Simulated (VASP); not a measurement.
# CdSe under strain, part 4 of 4

How do the gap and the pressure of CdSe answer to a change of volume or shape? All runs use LDA. Left out of this account: 1 further run (self-consistent run: a reference on another mesh). The start is a computed cell from the Materials Project.

VASP 6.6.1; LDA; plane waves and PAW (Cd, Se).

Still holding for the runs below: Spin-orbit coupling is off here; it would split degenerate levels, and it lifts a valence top of Se p states by about 0.1 eV.

So far, least gap on mesh and path (eV): step 2 (bands, cell as listed) 0.302; step 4 (cell volume +8.0 %) 0.148; step 5 (bands, sheared, principal strains -2.2, -0.3, +2.6 %) 0.256; step 6 (cell volume -4.0 %) 0.385; step 7 (cell volume -8.0 %) 0.472.

## 8. Bands, atoms displaced by up to 0.15 Å

The atoms are moved off their sites at random, as a crude picture of disorder.

Input file INCAR:

```
SYSTEM = CdSe
PREC = Accurate
ENCUT = 400
EDIFF = 1E-06
NELM = 100
ISMEAR = -1
SIGMA = 0.05
LREAL = .FALSE.
ALGO = Normal
GGA = CA
NBANDS = 21
LORBIT = 11
LWAVE = .FALSE.
LCHARG = .FALSE.
KPAR = 2
```

Input file POSCAR:

```
CdSe
1.0
    0.0000000000      3.0702711986      3.0702711986
    3.0702711986      0.0000000000      3.0702711986
    3.0702711986      3.0702711986      0.0000000000
Cd Se
1 1
Direct
    0.0098900000     -0.0134000000     -0.0005120000
    0.7523650000      0.7334960000      0.7264960000
```

Input file KPOINTS:

```
Automatic mesh
0
Gamma
7 7 7
0 0 0
```

Input file KPOINTS_OPT:

```
Line mode
16
Line-mode
Reciprocal
  0.00000000   0.00000000   0.00000000 GAMMA
  0.50000000   0.00000000   0.50000000 X

  0.50000000   0.00000000   0.50000000 X
  0.50000000   0.25000000   0.75000000 W

  0.50000000   0.25000000   0.75000000 W
  0.37500000   0.37500000   0.75000000 K

  0.37500000   0.37500000   0.75000000 K
  0.00000000   0.00000000   0.00000000 GAMMA

  0.00000000   0.00000000   0.00000000 GAMMA
  0.50000000   0.50000000   0.50000000 L

  0.50000000   0.50000000   0.50000000 L
  0.62500000   0.25000000   0.62500000 U

  0.62500000   0.25000000   0.62500000 U
  0.50000000   0.25000000   0.75000000 W

  0.50000000   0.25000000   0.75000000 W
  0.50000000   0.50000000   0.50000000 L

  0.50000000   0.50000000   0.50000000 L
  0.37500000   0.37500000   0.75000000 K

  0.62500000   0.25000000   0.62500000 U
  0.50000000   0.00000000   0.50000000 X
```

PAW data sets: Cd and Se (LDA family, release 64).

On the command line:

```sh
$ mpirun -np 2 vasp_std
```

Output:

```text
[... set-up lines as in an earlier step ...]
 entering main loop
       N       E                     dE             d eps       ncg     rms          rms(c)
DAV:   1     0.958644714810E+02    0.95864E+02   -0.73328E+03  7576   0.619E+02
DAV:   2    -0.304774161497E+01   -0.98912E+02   -0.92683E+02  8195   0.188E+02
DAV:   3    -0.706166048206E+01   -0.40139E+01   -0.39926E+01  8764   0.388E+01
DAV:   4    -0.707878769035E+01   -0.17127E-01   -0.17126E-01  8000   0.252E+00
DAV:   5    -0.707887592639E+01   -0.88236E-04   -0.88236E-04  8758   0.164E-01    0.596E+00
DAV:   6    -0.672763734329E+01    0.35124E+00   -0.34495E-01  8791   0.681E+00    0.476E+00
DAV:   7    -0.670037483669E+01    0.27263E-01   -0.10013E-01  8654   0.179E+00    0.202E+00
DAV:   8    -0.669681875372E+01    0.35561E-02   -0.10557E-02  8074   0.975E-01    0.219E-01
DAV:   9    -0.669651349634E+01    0.30526E-03   -0.10152E-03  8524   0.347E-01    0.523E-02
DAV:  10    -0.669650262606E+01    0.10870E-04   -0.95320E-05  8349   0.110E-01    0.398E-02
DAV:  11    -0.669650841701E+01   -0.57910E-05   -0.17527E-05  8348   0.264E-02    0.167E-02
DAV:  12    -0.669650812389E+01    0.29311E-06   -0.55273E-07  5567   0.824E-03
   1 F= -.66965081E+01 E0= -.66964011E+01  d E =-.214068E-03
 Start KPOINTS_OPT (optional k-point list driver)
k-point batch [1-160\160]
       N       E                     dE             ncg
DAV:   1     0.482414892764E+03   -0.70558E+05     7000
DAV:   2    -0.152221750724E+05   -0.15705E+05     7748
DAV:   3    -0.158428033189E+05   -0.62063E+03     8116
DAV:   4    -0.158453344280E+05   -0.25311E+01     7673
DAV:   5    -0.158453480281E+05   -0.13600E-01     8151
DAV:   6    -0.158453481658E+05   -0.13768E-03     7721
DAV:   7    -0.158453481674E+05   -0.15537E-05     6497
DAV:   8    -0.158453481675E+05   -0.17168E-06     5450
```

Wall time 3 min (2 MPI ranks of AMD EPYC 7R43, shared host); peak memory 0.53 GiB; 5.6 min of CPU time.

From OUTCAR (step 8):

```text
   NELECT =      18.0000    total number of electrons

 E-fermi :   0.7909

 k-point     1 :       0.0000    0.0000    0.0000
  band No.  band energies     occupation
    ...
      5      -6.9375      2.00000
      6      -6.9348      2.00000
      7       0.5017      1.99386
      8       0.5733      1.97459
      9       0.6346      1.91590
     10       0.9111      0.16587
     11       6.3460      0.00000
     12       6.3847      0.00000
     13       6.4619      0.00000
     14       9.9392      0.00000
    ...

  Total       -1.0873914     -1.1039844     -1.0492061     -0.0385387     -0.3460119     -0.4179614
  in kB      -30.0979037    -30.5571829    -29.0409726     -1.0667121     -9.5772624    -11.5687517
  external PRESSURE =     -29.8986864 kB  Pullay stress =       0.0000000 kB

 POSITION                                       TOTAL-FORCE (eV/Angst)
 -----------------------------------------------------------------------------------
      6.09783      3.09906      3.05949        -0.305097     -0.368056     -0.029712
      4.48257      4.54050      4.56200         0.305097      0.368056      0.029712
 -----------------------------------------------------------------------------------
    total drift:                                0.000022     -0.000638      0.000006

  FREE ENERGIE OF THE ION-ELECTRON SYSTEM (eV)
  ---------------------------------------------------
  free  energy   TOTEN  =        -6.6965081239 eV

  energy  without entropy=       -6.6962940559  energy(sigma->0) =       -6.69640109

[... 6 parts as in an earlier step ...]

[... 11 further parts left out ...]
```

Numbers from this step:

```
irreducible k-points              : 172
symmetry operations               : 1
free energy (TOTEN)               : -6.697 eV
energy at zero smearing           : -6.696 eV
Fermi energy                      : 0.7909 eV
pressure                          : -2.990 GPa
least gap on mesh and path        : 0.2763 eV
least direct gap on mesh and path : 0.2764 eV
```

The electronic bands at the labelled points (eV, zero at the valence-band top; v1 is the highest filled band, c1 the lowest empty one):

```
          point     v4     v3     v2     v1    c1    c2    c3    c4
              Γ  -7.57  -0.13  -0.06   0.00  0.28  5.71  5.75  5.83
0.53 of the way  -7.54  -2.80  -1.19  -1.09  3.10  3.91  7.40  7.64
              X  -7.24  -4.08  -1.88  -1.79  2.88  3.57  8.68  9.68
0.47 of the way  -7.18  -4.04  -2.08  -1.94  3.52  4.03  8.12  8.26
              W  -7.12  -3.99  -2.30  -2.11  4.74  4.96  6.20  7.37
0.47 of the way  -7.14  -3.99  -2.37  -1.86  4.05  4.91  6.86  7.75
              K  -7.16  -4.01  -2.45  -1.54  3.42  4.90  7.87  8.39
0.47 of the way  -7.50  -3.10  -1.54  -0.55  2.99  5.47  6.01  6.58
              Γ  -7.57  -0.13  -0.06   0.00  0.28  5.71  5.75  5.83
0.53 of the way  -7.56  -2.74  -0.52  -0.42  1.92  5.73  6.12  6.30
              L  -7.28  -4.12  -0.79  -0.67  1.92  6.04  6.27  6.96
0.53 of the way  -7.22  -3.92  -1.93  -1.12  3.18  5.27  6.96  7.13
              U  -7.16  -3.95  -2.43  -1.57  3.32  4.95  7.83  8.36
0.53 of the way  -7.14  -3.95  -2.33  -1.90  3.98  4.95  6.86  7.77
              W  -7.12  -3.99  -2.30  -2.11  4.74  4.96  6.20  7.37
0.47 of the way  -7.20  -3.88  -2.14  -1.29  3.59  5.18  6.44  7.77
              L  -7.28  -4.12  -0.79  -0.67  1.92  6.04  6.27  6.96
0.53 of the way  -7.22  -3.92  -2.02  -1.06  3.21  5.38  6.94  6.96
              K  -7.16  -4.01  -2.45  -1.54  3.42  4.90  7.87  8.39
      jump to U  -7.16  -3.95  -2.43  -1.57  3.32  4.95  7.83  8.36
0.47 of the way  -7.20  -4.04  -2.08  -1.79  3.07  4.05  8.37  9.07
              X  -7.24  -4.08  -1.88  -1.79  2.88  3.57  8.68  9.68
```

Of the projections kept (Cd, Se), the largest for each band there; the rest of the weight can lie on other orbitals:

```
point       v4       v3       v2       v1       c1       c2       c3       c4
    Γ  Cd 1.00  Se 0.79  Se 0.81  Se 0.84  Cd 0.56  Cd 0.78  Cd 0.74  Cd 0.72
    X  Cd 0.94  Cd 0.53  Se 0.78  Se 0.83  Cd 0.67  Cd 0.63  Se 0.82  Cd 0.50
    W  Cd 0.94  Cd 0.50  Se 0.75  Se 0.79  Se 0.54  Se 0.66  Cd 0.67  Se 0.58
    K  Cd 0.94  Cd 0.50  Se 0.77  Se 0.79  Cd 0.64  Se 0.59  Se 0.73  Cd 0.51
    Γ  Cd 1.00  Se 0.79  Se 0.81  Se 0.84  Cd 0.56  Cd 0.78  Cd 0.74  Cd 0.72
    L  Cd 0.96  Se 0.61  Se 0.78  Se 0.79  Cd 0.68  Cd 0.67  Cd 0.65  Se 0.79
```

Force by atom:

```
atom  x (eV/Å)  y (eV/Å)  z (eV/Å)   size
 Cd1    -0.305    -0.368    -0.030  0.479
 Se2     0.305     0.368     0.030  0.479
```

The gap is 0.28 eV, direct at Γ. That is -0.03 eV from the cell as listed. The pressure is -2.99 GPa, and the symmetry operations fall from 24 to 1.

## 9. The runs together

| cell | mesh | pressure (GPa) | gap (eV) | direct gap (eV) |
| --- | --- | --- | --- | --- |
| cell as listed | 7×7×7 | -3.26 | 0.302 | 0.303 |
| volume times 1.04 | 7×7×7 | -4.80 | 0.223 | 0.223 |
| volume times 1.08 | 7×7×7 | -5.99 | 0.148 | 0.148 |
| sheared, principal strains -2.2, -0.3, +2.6 % | 7×7×7 | -3.14 | 0.256 | 0.256 |
| volume times 0.96 | 7×7×7 | -1.30 | 0.385 | 0.386 |
| volume times 0.92 | 7×7×7 | 1.20 | 0.472 | 0.472 |
| atoms displaced by up to 0.15 Å | 7×7×7 | -2.99 | 0.276 | 0.276 |

## 10. Results

```yaml
gap_cell_as_listed: 0.302 eV
gap_volume_times_1p04: 0.223 eV
gap_volume_times_1p08: 0.148 eV
gap_sheared_principal_strains_minus_2p2_minus_0p3_plus_2p6: 0.256 eV
gap_volume_times_0p96: 0.385 eV
gap_volume_times_0p92: 0.472 eV
gap_atoms_displaced_by_up_to_0p15_a: 0.276 eV
bulk_modulus_at_the_listed_volume_shape_and_positions_held: 44.0 GPa
volume_deformation_potential_of_the_gap: -2.02 eV
```

At the listed volume the gap of CdSe changes by -2.02 eV per unit of ln V, its volume deformation potential under even scaling; divided by the bulk modulus that is +46 meV/GPa. The slope of pressure against ln V at the listed volume gives a bulk modulus of 44.0 GPa at fixed shape and positions (not that of equilibrium, since the cell bears -3.3 GPa there). With sheared, principal strains -2.2, -0.3, +2.6 %, the least gap on mesh and path moves by -0.05 eV. With atoms displaced by up to 0.15 Å, the least gap on mesh and path moves by -0.03 eV. Semilocal functionals usually underestimate gaps. Spin-orbit coupling is left out; it would split some degenerate bands.

[Lines on the potential files, build, host, timing and source positions are cut from VASP's logs without a mark.]

[Logs are printed without paths, hosts, clocks, repeated set-up lines and the standing remarks that a program may print on its own settings, such as how far it seeks lower states.]

[Hosts, paths, dates, database ids (printed as entryN), source tags and the programs' standing remarks are cut or masked in the printed files.]

[A measured line is paired with the nearest computed mode of its activity, which favours agreement.]

[In band tables of VASP the shares of atoms and orbitals are scaled to a sum of 1 inside the atoms' spheres.]
